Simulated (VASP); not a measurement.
# BiPt (P6_3/mmc) in VASP: notebook, part 2 of 2

VASP 6.6.1. The steps go on from the part before.

## 3. Single point, r2SCAN

This run uses another cell than the first one, of 23.49 Å³/atom.

The input, POSCAR:

```
BiPt
1.0
    4.4098379012      0.0000000000      0.0000000000
   -2.2049189506      3.8190316490      0.0000000000
    0.0000000000      0.0000000000      5.5784926300
Bi Pt
2 2
Direct
    0.3333333333      0.6666666667      0.2500000000
    0.6666666667      0.3333333333      0.7500000000
    0.0000000000      0.0000000000      0.0000000000
    0.0000000000      0.0000000000      0.5000000000
```

The input, INCAR.step1:

```
SYSTEM = BiPt
  ALGO = Normal
  EDIFF = 1E-4
  ENCUT = 520
  GGA = PE
  ISMEAR = -1
  LASPH = .TRUE.
  LCHARG = .FALSE.
  LREAL = .FALSE.
  LWAVE = .TRUE.
  NBANDS = 33
  NELM = 100
  PREC = Accurate
  SIGMA = 0.1
```

The input, INCAR.step2:

```
SYSTEM = BiPt
  ALGO = Normal
  EDIFF = 1E-6
  ENCUT = 520
  ISIF = 2
  ISMEAR = -1
  ISTART = 1
  LASPH = .TRUE.
  LCHARG = .TRUE.
  LELF = .TRUE.
  LMIXTAU = .TRUE.
  LREAL = .FALSE.
  LVHAR = .TRUE.
  LWAVE = .FALSE.
  METAGGA = R2SCAN
  NBANDS = 33
  NELM = 100
  PREC = Accurate
  SIGMA = 0.1
```

The input, KPOINTS:

```
k-points
0
G
  9 9 6
  0 0 0
```

Potentials or basis: VASP PAW PBE potentials, release 64 (Bi_d, Pt).

The run is started by

```sh
$ cat potpaw_PBE.64/Bi_d/POTCAR potpaw_PBE.64/Pt/POTCAR > POTCAR
$ cp INCAR.step1 INCAR
$ mpirun -np 1 vasp_std > vasp.out
$ cp INCAR.step2 INCAR
$ mpirun -np 1 vasp_std > vasp.out
```

Run time: 8.8 min. Hardware: 1 thread of Intel Xeon 8259CL, shared host; peak memory 0.32 GiB.

Results (log left out):

* Free energy: -221.1258 eV
* Pressure: -2.1 GPa
* Band gap on the k mesh: zero (bands 25 and 26 overlap by 3.93 eV)

Stress tensor (GPa, compression positive):
```
-2.01  0.00  0.00
 0.00 -2.01  0.00
 0.00  0.00 -2.25
```

Levels at points of the mesh, in eV from the Fermi level:
| k point | band 22 | band 23 | band 24 | band 25 | band 26 | band 27 | band 28 | band 29 |
| --- | --- | --- | --- | --- | --- | --- | --- | --- |
| (0.00, 0.00, 0.00) | -1.69 | 0.26 | 0.26 | 1.05 | 1.69 | 2.57 | 2.86 | 3.46 |
| (0.00, 0.00, 0.50) | -3.08 | -1.68 | -1.68 | 2.43 | 2.43 | 2.43 | 2.43 | 4.74 |

Caveat: the PAW data sets were made with another functional, which shifts forces and pressure a little; spin-orbit coupling is left out, which moves the levels of the heavy elements.

## 4. Single point, r2SCAN

This run uses another cell than the first one, of 23.95 Å³/atom.

The input, POSCAR:

```
BiPt
1.0
    4.4384740119      0.0000000029      0.0000000000
   -2.2192370085      3.8438312469      0.0000000000
    0.0000000000      0.0000000000      5.6147176200
Bi Pt
2 2
Direct
    0.3333333333      0.6666666667      0.2500000000
    0.6666666667      0.3333333333      0.7500000000
    0.0000000000      0.0000000000      0.0000000000
    0.0000000000      0.0000000000      0.5000000000
```

INCAR.step1: that of step 3 with these lines changed.

```diff
@@ -11,3 +11,3 @@
   NBANDS = 33
-  NELM = 100
+  NELM = 60
   PREC = Accurate
```

The input, INCAR.step2:

```
SYSTEM = BiPt
  ALGO = Normal
  EDIFF = 1E-6
  ENCUT = 520
  ISIF = 2
  ISMEAR = -1
  ISTART = 1
  LASPH = .TRUE.
  LCHARG = .FALSE.
  LMIXTAU = .TRUE.
  LREAL = .FALSE.
  LWAVE = .FALSE.
  METAGGA = R2SCAN
  NBANDS = 33
  NELM = 60
  PREC = Accurate
  SIGMA = 0.1
```

KPOINTS is that of step 3.

The run is started by

```sh
$ cat potpaw_PBE.64/Bi_d/POTCAR potpaw_PBE.64/Pt/POTCAR > POTCAR
$ cp INCAR.step1 INCAR
$ mpirun -np 1 vasp_std > vasp.out
$ cp INCAR.step2 INCAR
$ mpirun -np 1 vasp_std > vasp.out
```

Wall time 8.9 min (1 thread of Intel Xeon 8259CL, shared host); peak memory 0.32 GiB.

It converged, with:

```
Free energy            : -221.0908 eV
Pressure               : -4.1 GPa
Band gap on the k mesh : zero (bands 25 and 26 overlap by 3.84 eV)
```

Stress tensor (GPa, compression positive):
```
-3.95  0.00  0.00
 0.00 -3.95  0.00
 0.00  0.00 -4.40
```

Levels at points of the mesh, in eV from the Fermi level:
| k point | band 22 | band 23 | band 24 | band 25 | band 26 | band 27 | band 28 | band 29 |
| --- | --- | --- | --- | --- | --- | --- | --- | --- |
| (0.00, 0.00, 0.00) | -1.64 | 0.27 | 0.27 | 1.01 | 1.55 | 2.59 | 2.80 | 3.38 |
| (0.00, 0.00, 0.50) | -2.98 | -1.69 | -1.69 | 2.38 | 2.38 | 2.38 | 2.38 | 4.63 |

Caveat: the cell stands under tension; the PAW data sets were made with another functional, which shifts forces and pressure a little; spin-orbit coupling is left out, which moves the levels of the heavy elements.

## 5. Single point, r2SCAN

This run uses another cell than the first one, of 24.41 Å³/atom.

The input, POSCAR:

```
BiPt
1.0
    4.4667453096      0.0000000029      0.0000000000
   -2.2333726573      3.8683149089      0.0000000000
    0.0000000000      0.0000000000      5.6504811200
Bi Pt
2 2
Direct
    0.3333333333      0.6666666667      0.2500000000
    0.6666666667      0.3333333333      0.7500000000
    0.0000000000      0.0000000000      0.0000000000
    0.0000000000      0.0000000000      0.5000000000
```

The input, INCAR.step1:

```
SYSTEM = BiPt
PREC = Accurate ; ENCUT = 520
ISMEAR = -1 ; SIGMA = 0.1
LREAL = .FALSE. ; LASPH = .TRUE.
NELM = 80 ; NBANDS = 33
GGA = PE ; ALGO = Normal
EDIFF = 1E-4 ; LWAVE = .TRUE.
LCHARG = .FALSE.
```

The input, INCAR.step2:

```
SYSTEM = BiPt
PREC = Accurate ; ENCUT = 520
EDIFF = 1E-6 ; ISMEAR = -1
SIGMA = 0.1 ; LREAL = .FALSE.
LASPH = .TRUE. ; NELM = 80
ALGO = Normal ; ISIF = 2
LWAVE = .FALSE. ; LCHARG = .TRUE.
METAGGA = R2SCAN ; LMIXTAU = .TRUE.
LELF = .TRUE. ; LVHAR = .TRUE.
NBANDS = 33 ; ISTART = 1
```

The input, KPOINTS:

```
Automatic mesh
0
G
  9 9 6
  0 0 0
```

Potentials or basis: VASP PAW PBE potentials, release 64 (Bi_d, Pt).

The run is started by

```sh
$ cat potpaw_PBE.64/Bi_d/POTCAR potpaw_PBE.64/Pt/POTCAR > POTCAR
$ cp INCAR.step1 INCAR
$ mpirun -np 1 vasp_std > vasp.out
$ cp INCAR.step2 INCAR
$ mpirun -np 1 vasp_std > vasp.out
```

OUTCAR:

```text
SYSTEM = BiPt
   PREC = Accurate
   ENCUT = 520
   EDIFF = 1E-6
   ISMEAR = -1
   LREAL = .FALSE.
   LASPH = .TRUE.
   NELM = 80
   ISIF = 2
   METAGGA = R2SCAN
   ISTART = 1

 ion  position               nearest neighbor table
   1  0.333  0.667  0.250-   3 2.94   4 2.94   3 2.94   4 2.94   3 2.94   4 2.94   2 3.83   2 3.83
                             2 3.83   2 3.83   2 3.83   2 3.83
   2  0.667  0.333  0.750-   3 2.94   4 2.94   3 2.94   4 2.94   3 2.94   4 2.94   1 3.83   1 3.83
[... 1071 lines left out ...]
  Direction    XX          YY          ZZ          XY          YZ          ZX
  --------------------------------------------------------------------------------------
  -------------------------------------------------------------------------------------
  Total       -3.4526791     -3.4526791     -3.8383373     -0.0000000      0.0000000     -0.0000000
  in kB      -56.6589292    -56.6589292    -62.9876312     -0.0000000      0.0000000     -0.0000000
  external PRESSURE =     -58.7684965 kB  Pullay stress =       0.0000000 kB

 VOLUME and BASIS-vectors are now :
 -----------------------------------------------------------------------------
  energy-cutoff  :      520.00
  volume of cell :       97.63
      direct lattice vectors                 reciprocal lattice vectors
     4.466745310  0.000000003  0.000000000     0.223876655  0.129255247  0.000000000
    -2.233372657  3.868314909  0.000000000    -0.000000000  0.258510494  0.000000000
     0.000000000  0.000000000  5.650481120     0.000000000  0.000000000  0.176976080

 POSITION                                       TOTAL-FORCE (eV/Angst)
 -----------------------------------------------------------------------------------
     -0.00000      2.57888      1.41262         0.000000      0.000000      0.000000
      2.23337      1.28944      4.23786        -0.000000      0.000000      0.000000
      0.00000      0.00000      0.00000        -0.000000     -0.000000      0.000000
      0.00000      0.00000      2.82524        -0.000000     -0.000000      0.000000
 -----------------------------------------------------------------------------------
    total drift:                               -0.000000      0.000000     -0.000000

  FREE ENERGIE OF THE ION-ELECTRON SYSTEM (eV)
  ---------------------------------------------------
  free  energy   TOTEN  =      -221.0340613374 eV

  energy  without entropy=     -220.9640281739  energy(sigma->0) =     -220.99904476
```

Run time: 9.7 min. Hardware: 1 thread of Intel Xeon 8259CL, shared host; peak memory 0.33 GiB.

Results:

* Free energy: -221.0341 eV
* Pressure: -5.9 GPa
* Band gap on the k mesh: zero (bands 25 and 26 overlap by 3.75 eV)

Levels at points of the mesh, in eV from the Fermi level:
```tsv
k point	band 22	band 23	band 24	band 25	band 26	band 27	band 28	band 29
(0.00, 0.00, 0.00)	-1.60	0.28	0.28	0.98	1.42	2.60	2.75	3.31
(0.00, 0.00, 0.50)	-2.90	-1.70	-1.70	2.33	2.33	2.33	2.33	4.52
```

Caveat: the cell stands under tension; the PAW data sets were made with another functional, which shifts forces and pressure a little; spin-orbit coupling is left out, which moves the levels of the heavy elements.

## 6. Overview

```tsv
cell	gap on the mesh (eV)	pressure (GPa)
a = 4.381, b = 4.381, c = 5.542 Å, angles 90.0, 90.0, 120.0°, 4 atoms	none	0.2
a = 4.410, b = 4.410, c = 5.578 Å, angles 90.0, 90.0, 120.0°, 4 atoms	none	-2.1
a = 4.438, b = 4.438, c = 5.615 Å, angles 90.0, 90.0, 120.0°, 4 atoms	none	-4.1
a = 4.467, b = 4.467, c = 5.650 Å, angles 90.0, 90.0, 120.0°, 4 atoms	none	-5.9
```

Alike in all rows: task single point; level r2SCAN; potentials or basis VASP PAW PBE potentials, release 64 (Bi_d, Pt); no spin polarisation; k mesh 9 × 9 × 6; cutoff (eV) 520; smearing fermi-dirac 0.1 eV.

Caveats: the PAW data sets were made with another functional, which shifts forces and pressure a little; spin-orbit coupling is left out, which moves the levels of the heavy elements; the cell stands under tension (at least some runs).

Total energies depend on the potentials used, so only differences within one code and one set of settings carry meaning.
